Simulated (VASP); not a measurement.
# GdSe (Fm-3m) in VASP: single point with PBEsol+U

Aim: the single point of GdSe with PBEsol+U.

Everything below comes from runs of VASP 6.6.1. Logs are shortened: lines on timing, memory, paths and dates and some standing lists are left out, and cuts for length are marked.

## Step 1: The cell of the first run

It takes space group Fm-3m (No. 225, cubic). The conventional cell has a = 5.771 Å, b = 5.771 Å, c = 5.771 Å, α = 90.00°, β = 90.00°, γ = 90.00°. Gd (site symmetry m-3m) has 6 Se at 2.89 Å within 3.8 Å. Within 3.8 Å of Se (site symmetry m-3m) lie 6 Gd at 2.89 Å.

## Step 2: Single point, PBEsol+U, collinear spin, ferromagnetic start

INCAR

```
PREC = Accurate
ENCUT = 520
EDIFF = 1E-7
ISMEAR = -1
SIGMA = 0.05
LREAL = F
LASPH = T
NELM = 150
ALGO = Normal
ISIF = 2
LWAVE = F
LCHARG = F
ISPIN = 2
MAGMOM = 7.1 0
LORBIT = 11
LMAXMIX = 6
LDAU = T
LDAUTYPE = 2
LDAUL = 3 -1
LDAUU = 6 0
LDAUJ = 0 0
LDAUPRINT = 1
GGA = PS
NBANDS = 23
```

KPOINTS

```
Automatic mesh
0
Gamma
  8 8 8
```

POSCAR

```
GdSe
1.0
    0.0000000000      2.8855000000      2.8855000000
    2.8855000000      0.0000000000      2.8855000000
    2.8855000000      2.8855000000      0.0000000000
Gd Se
1 1
Direct
    0.0000000000      0.0000000000      0.0000000000
    0.5000000000      0.5000000000      0.5000000000
```

Potentials or basis: VASP PAW PBE potentials, release 64 (Gd, Se).

Run with:

```bash
$ cat potpaw_PBE.64/Gd/POTCAR potpaw_PBE.64/Se/POTCAR > POTCAR
$ mpirun -np 1 vasp_std > vasp.out
```

OUTCAR:

```text
PREC = Accurate
   ENCUT = 520
   EDIFF = 1E-7
   ISMEAR = -1
   LREAL = F
   LASPH = T
   NELM = 150
   ISIF = 2
   ISPIN = 2
   LORBIT = 11
   GGA = PS

 ion  position               nearest neighbor table
   1  0.000  0.000  0.000-   2 2.89   2 2.89   2 2.89   2 2.89   2 2.89   2 2.89
   2  0.500  0.500  0.500-   1 2.89   1 2.89   1 2.89   1 2.89   1 2.89   1 2.89

  LATTYP: Found a face centered cubic cell.
 ALAT       =     5.7710000000

  Lattice vectors:

 A1 = (   0.0000000000,   2.8855000000,   2.8855000000)
 A2 = (   2.8855000000,   0.0000000000,   2.8855000000)
 A3 = (   2.8855000000,   2.8855000000,   0.0000000000)

Analysis of symmetry for initial positions (statically):
=====================================================================
 Subroutine PRICEL returns:
 Original cell was already a primitive cell.

 Routine SETGRP: Setting up the symmetry group for a
 face centered cubic supercell.

 Subroutine GETGRP returns: Found 48 space group operations
 (whereof 48 operations were pure point group operations)
 out of a pool of 48 trial point group operations.

The static configuration has the point symmetry O_h .

Analysis of symmetry for dynamics (positions and initial velocities):
=====================================================================
 Subroutine PRICEL returns:
 Original cell was already a primitive cell.

 Routine SETGRP: Setting up the symmetry group for a
 face centered cubic supercell.

 Subroutine GETGRP returns: Found 48 space group operations
 (whereof 48 operations were pure point group operations)
 out of a pool of 48 trial point group operations.

The dynamic configuration has the point symmetry O_h .

Analysis of structural, dynamic, and magnetic symmetry:
=====================================================================
 Subroutine PRICEL returns:
 Original cell was already a primitive cell.

 Routine SETGRP: Setting up the symmetry group for a
 face centered cubic supercell.

 Subroutine GETGRP returns: Found 48 space group operations
 (whereof 48 operations were pure point group operations)
 out of a pool of 48 trial point group operations.

The overall configuration has the point symmetry O_h .

 Subroutine INISYM returns: Found 48 space group operations
 (whereof 48 operations are pure point group operations),
 and found     1 'primitive' translations

----------------------------------------------------------------------------------------

                                     Primitive cell

  volume of cell :      48.0500

  direct lattice vectors                    reciprocal lattice vectors
     0.000000000  2.885500000  2.885500000    -0.173280194  0.173280194  0.173280194
     2.885500000  0.000000000  2.885500000     0.173280194 -0.173280194  0.173280194
     2.885500000  2.885500000  0.000000000     0.173280194  0.173280194 -0.173280194

  length of vectors
     4.080713234  4.080713234  4.080713234     0.300130100  0.300130100  0.300130100

  position of ions in fractional coordinates (direct lattice)
     0.000000000  0.000000000  0.000000000
     0.500000000  0.500000000  0.500000000

  ion indices of the primitive-cell ions
   primitive index   ion index
                 1           1
                 2           2

----------------------------------------------------------------------------------------

 KPOINTS: Automatic mesh

Automatic generation of k-mesh.
 Grid dimensions read from file:
 generate k-points for:    8    8    8

 Generating k-lattice:

  Cartesian coordinates                     Fractional coordinates (reciprocal lattice)
    -0.021660024  0.021660024  0.021660024     0.125000000  0.000000000  0.000000000
     0.021660024 -0.021660024  0.021660024     0.000000000  0.125000000  0.000000000
     0.021660024  0.021660024 -0.021660024     0.000000000  0.000000000  0.125000000

  Length of vectors
[... 54 lines left out ...]
   NELM   =    150;   NELMIN=  2; NELMDL= -5     # of ELM steps
   EDIFF  = 0.1E-06   stopping-criterion for ELM
   LREAL  =      F    real-space projection
   EDIFFG = 0.1E-05   stopping-criterion for IOM
   NSW    =      0    number of steps for IOM
   IBRION =     -1    ionic relax: 0-MD 1-quasi-New 2-CG
   NFREE  =      0    steps in history (QN), initial steepest desc. (CG)
   ISIF   =      2    stress and relaxation
   ISYM   =      2    0-nonsym 1-usesym 2-fastsym
   POTIM  = 0.5000    time-step for ionic-motion
   TEBEG  =    0.0;   TEEND  =   0.0 temperature during run
   PSTRESS=    0.0 pullay stress
   NELECT =      24.0000    total number of electrons
   NUPDOWN=      -1.0000    fix difference up-down
   EMIN   =  10.00;   EMAX   =-10.00  energy-range for DOS
   EFERMI =   0.00;   METHOD = LEGACY
   ISMEAR =    -1;   SIGMA  =   0.05  broadening in eV -4-tet -1-fermi 0-gaus
   EFERMI_NEDOS =   21; number of points for ismear=-14 and -15
   IALGO  =     38    algorithm
   IMIX   =      4    mixing-type and parameters
     AMIX     =   0.40;   BMIX     =  1.00
     AMIX_MAG =   1.60;   BMIX_MAG =  1.00
  volume/ion in A,a.u.               =      24.02       162.13
  Fermi-wavevector in a.u.,A,eV,Ry     =   1.298915  2.454594 22.955491  1.687181
  Thomas-Fermi vector in A             =   2.430213
   LORBIT       =     11    0 simple, 1 ext, 2 COOP (PROOUT), +10 PAW based schemes
 LDA+U is selected, type is set to LDAUTYPE =  2
   angular momentum for each species LDAUL =     3   -1
   U (eV)           for each species LDAUU =   6.0  0.0
   J (eV)           for each species LDAUJ =   0.0  0.0
   GGA     = PS    functional components
   LHFCALC =     F    Hartree Fock is set to
   AEXX    =    0.0000 exact exchange contribution
   IVDW    =     0    specifies the selected vdW correction
   LEPSILON=     F    determine dielectric tensor
   LRPA    =     F    only Hartree local field effects (RPA)
 spin polarized calculation
  energy-cutoff  :      520.00
  volume of cell :       48.05
 maximum number of plane-waves:      1311
   NGX = 15   NGY = 15   NGZ = 15

atom =   1  type =  1  l = 3

 onsite density matrix

spin component  1

  0.9911 -0.0000  0.0005  0.0000 -0.0000 -0.0000  0.0000
 -0.0000  0.9903 -0.0000 -0.0000  0.0000 -0.0000 -0.0000
  0.0005 -0.0000  0.9909  0.0000 -0.0000 -0.0000 -0.0000
  0.0000 -0.0000  0.0000  0.9915 -0.0000  0.0000 -0.0000
 -0.0000  0.0000 -0.0000 -0.0000  0.9909  0.0000 -0.0005
 -0.0000 -0.0000 -0.0000  0.0000  0.0000  0.9905  0.0000
  0.0000 -0.0000 -0.0000 -0.0000 -0.0005  0.0000  0.9911

spin component  2

  0.0054  0.0000  0.0020 -0.0000  0.0000 -0.0000  0.0000
  0.0000  0.0022  0.0000  0.0000 -0.0000  0.0000  0.0000
  0.0020  0.0000  0.0044  0.0000 -0.0000  0.0000 -0.0000
 -0.0000  0.0000  0.0000  0.0069 -0.0000 -0.0000  0.0000
  0.0000 -0.0000 -0.0000 -0.0000  0.0044 -0.0000 -0.0020
 -0.0000  0.0000  0.0000 -0.0000 -0.0000  0.0029 -0.0000
  0.0000  0.0000 -0.0000  0.0000 -0.0020 -0.0000  0.0054

 occupancies and eigenvectors

  o =  0.0022  v =  0.0000  0.0000  0.0000  0.0000  0.0000  0.0000  0.0000  0.0000  1.0000 -0.0000 -0.0000  0.0000  0.0000 -0.0000      0.0000  0.0000  0.0000  0.0000  0.0000  0.0000  0.0000  0.0000  0.0000  0.0000  0.0000  0.0000  0.0000  0.0000
  o =  0.0029  v =  0.0000  0.0000  0.0000  0.0000  0.0000  0.0000  0.0000  0.0002 -0.0000 -0.0003  0.0000 -0.0001  1.0000 -0.0001      0.0000  0.0000  0.0000  0.0000  0.0000  0.0000  0.0000  0.0000  0.0000  0.0000  0.0000  0.0000  0.0000  0.0000
  o =  0.0029  v =  0.0000  0.0000  0.0000  0.0000  0.0000  0.0000  0.0000 -0.6124  0.0000  0.7906 -0.0000  0.0037  0.0003  0.0028      0.0000  0.0000  0.0000  0.0000  0.0000  0.0000  0.0000  0.0000  0.0000  0.0000  0.0000  0.0000  0.0000  0.0000
  o =  0.0029  v =  0.0000  0.0000  0.0000  0.0000  0.0000  0.0000  0.0000  0.0028  0.0000 -0.0037 -0.0000  0.7906  0.0001  0.6124      0.0000  0.0000  0.0000  0.0000  0.0000  0.0000  0.0000  0.0000  0.0000  0.0000  0.0000  0.0000  0.0000  0.0000
  o =  0.0069  v =  0.0000  0.0000  0.0000  0.0000  0.0000  0.0000  0.0000  0.0000 -0.0000 -0.0000  0.0001 -0.6124 -0.0000  0.7906      0.0000  0.0000  0.0000  0.0000  0.0000  0.0000  0.0000  0.0000  0.0000  0.0000  0.0000  0.0000  0.0000  0.0000
  o =  0.0069  v =  0.0000  0.0000  0.0000  0.0000  0.0000  0.0000  0.0000  0.7906  0.0000  0.6124 -0.0000  0.0000  0.0000 -0.0000      0.0000  0.0000  0.0000  0.0000  0.0000  0.0000  0.0000  0.0000  0.0000  0.0000  0.0000  0.0000  0.0000  0.0000
  o =  0.0069  v =  0.0000  0.0000  0.0000  0.0000  0.0000  0.0000  0.0000  0.0000 -0.0000  0.0000  1.0000  0.0001 -0.0000 -0.0001      0.0000  0.0000  0.0000  0.0000  0.0000  0.0000  0.0000  0.0000  0.0000  0.0000  0.0000  0.0000  0.0000  0.0000
  o =  0.9903  v =  0.0000 -1.0000 -0.0000  0.0000 -0.0000 -0.0000 -0.0000  0.0000  0.0000  0.0000  0.0000  0.0000  0.0000  0.0000      0.0000  0.0000  0.0000  0.0000  0.0000  0.0000  0.0000  0.0000  0.0000  0.0000  0.0000  0.0000  0.0000  0.0000
  o =  0.9905  v =  0.0000 -0.0000  0.0000  0.0000  0.7899 -0.0397  0.6119  0.0000  0.0000  0.0000  0.0000  0.0000  0.0000  0.0000      0.0000  0.0000  0.0000  0.0000  0.0000  0.0000  0.0000  0.0000  0.0000  0.0000  0.0000  0.0000  0.0000  0.0000
  o =  0.9905  v =  0.6124  0.0000 -0.7906 -0.0000  0.0000  0.0000 -0.0000  0.0000  0.0000  0.0000  0.0000  0.0000  0.0000  0.0000      0.0000  0.0000  0.0000  0.0000  0.0000  0.0000  0.0000  0.0000  0.0000  0.0000  0.0000  0.0000  0.0000  0.0000
  o =  0.9905  v =  0.0000 -0.0000  0.0000 -0.0000  0.0314  0.9992  0.0243  0.0000  0.0000  0.0000  0.0000  0.0000  0.0000  0.0000      0.0000  0.0000  0.0000  0.0000  0.0000  0.0000  0.0000  0.0000  0.0000  0.0000  0.0000  0.0000  0.0000  0.0000
  o =  0.9915  v =  0.0000 -0.0000  0.0000 -0.9996 -0.0166 -0.0000  0.0215  0.0000  0.0000  0.0000  0.0000  0.0000  0.0000  0.0000      0.0000  0.0000  0.0000  0.0000  0.0000  0.0000  0.0000  0.0000  0.0000  0.0000  0.0000  0.0000  0.0000  0.0000
  o =  0.9915  v =  0.0000  0.0000 -0.0000  0.0271 -0.6121 -0.0000  0.7903  0.0000  0.0000  0.0000  0.0000  0.0000  0.0000  0.0000      0.0000  0.0000  0.0000  0.0000  0.0000  0.0000  0.0000  0.0000  0.0000  0.0000  0.0000  0.0000  0.0000  0.0000
  o =  0.9915  v = -0.7906  0.0000 -0.6124 -0.0000  0.0000  0.0000 -0.0000  0.0000  0.0000  0.0000  0.0000  0.0000  0.0000  0.0000      0.0000  0.0000  0.0000  0.0000  0.0000  0.0000  0.0000  0.0000  0.0000  0.0000  0.0000  0.0000  0.0000  0.0000

 number of electron      23.9999992 magnetization       7.2455511

 Free energy of the ion-electron system (eV)
  ---------------------------------------------------
  ext. energy  EPLUGINS =         0.00000000
  ---------------------------------------------------
  free energy    TOTEN  =       -19.23485831 eV

  energy without entropy =      -19.22700632  energy(sigma->0) =      -19.23093232

 E-fermi :   5.5828     XC(G=0): -10.6904

 val. band max:        5.5391275481   @ k =  -0.1250   0.1250   0.0000
 cond. band min:       5.6021993464   @ k =   0.5000   0.2500   0.1250
 fundamental gap:      0.0630717983
 Fermi energy:         5.5828149266

 spin component 1

 k-point     1 :       0.0000    0.0000    0.0000
  band No.  band energies     occupation
      1     -40.6281      1.00000
      2     -17.9345      1.00000
      3     -17.9345      1.00000
      4     -17.9345      1.00000
      5      -9.4528      1.00000
      6      -3.2278      1.00000
[... 1241 lines left out ...]
     22      13.5781      0.00000
     23      13.8183      0.00000

 [... further k-points ...]
[... 5 lines left out ...]
  --------------------------------------------------------------------------------------
  -------------------------------------------------------------------------------------
  Total       -0.1151177     -0.1151177     -0.1151177     -0.0000000     -0.0000000      0.0000000
  in kB       -3.8384822     -3.8384822     -3.8384822     -0.0000000     -0.0000000      0.0000000
  external PRESSURE =      -3.8384822 kB  Pullay stress =       0.0000000 kB

 VOLUME and BASIS-vectors are now :
 -----------------------------------------------------------------------------
  energy-cutoff  :      520.00
  volume of cell :       48.05
      direct lattice vectors                 reciprocal lattice vectors
     0.000000000  2.885500000  2.885500000    -0.173280194  0.173280194  0.173280194
     2.885500000  0.000000000  2.885500000     0.173280194 -0.173280194  0.173280194
     2.885500000  2.885500000  0.000000000     0.173280194  0.173280194 -0.173280194

 POSITION                                       TOTAL-FORCE (eV/Angst)
 -----------------------------------------------------------------------------------
      0.00000      0.00000      0.00000        -0.000000     -0.000000      0.000000
      2.88550      2.88550      2.88550         0.000000      0.000000      0.000000
 -----------------------------------------------------------------------------------
    total drift:                               -0.000000      0.000000      0.000000

  FREE ENERGIE OF THE ION-ELECTRON SYSTEM (eV)
  ---------------------------------------------------
  free  energy   TOTEN  =       -19.2348583115 eV

  energy  without entropy=      -19.2270063229  energy(sigma->0) =      -19.23093232

 total charge

# of ion       s       p       d       f       tot
--------------------------------------------------
    1        2.017   5.588   0.622   6.961  15.187
    2        1.432   2.469   0.045   0.000   3.946
--------------------------------------------------
tot          3.448   8.057   0.667   6.961  19.133

 magnetization (x)

# of ion       s       p       d       f       tot
--------------------------------------------------
    1       -0.005  -0.078   0.126   6.900   6.943
    2       -0.004  -0.038   0.007   0.000  -0.035
--------------------------------------------------
tot         -0.009  -0.117   0.134   6.900   6.907
```

Run time: 92 s. Hardware: 1 thread of Intel Xeon Platinum 8259CL at 2.50GHz (Skylake/Cascade Lake), shared host; peak memory 0.23 GiB.

Results:

* Free energy: -19.2349 eV
* Pressure: -0.4 GPa
* Net moment: 7.25 μB per cell
* Site moments: Gd +6.94; Se -0.04 μB
* Valence electrons inside the program's atomic spheres: Gd 15.19; Se 3.95

Eigenvalues of the final occupation matrices:
```
    site  spin  trace                         eigenvalues
site 1 f     1   6.94  0.99 0.99 0.99 0.99 0.99 0.99 0.99
site 1 f     2   0.03  0.00 0.00 0.00 0.00 0.01 0.01 0.01
```

Caveat: the PAW data sets were made with another functional, which shifts forces and pressure a little; spin-orbit coupling is left out, which moves the levels of the heavy elements; a cell with one magnetic atom can't hold antiferromagnetic order, which such compounds often take.
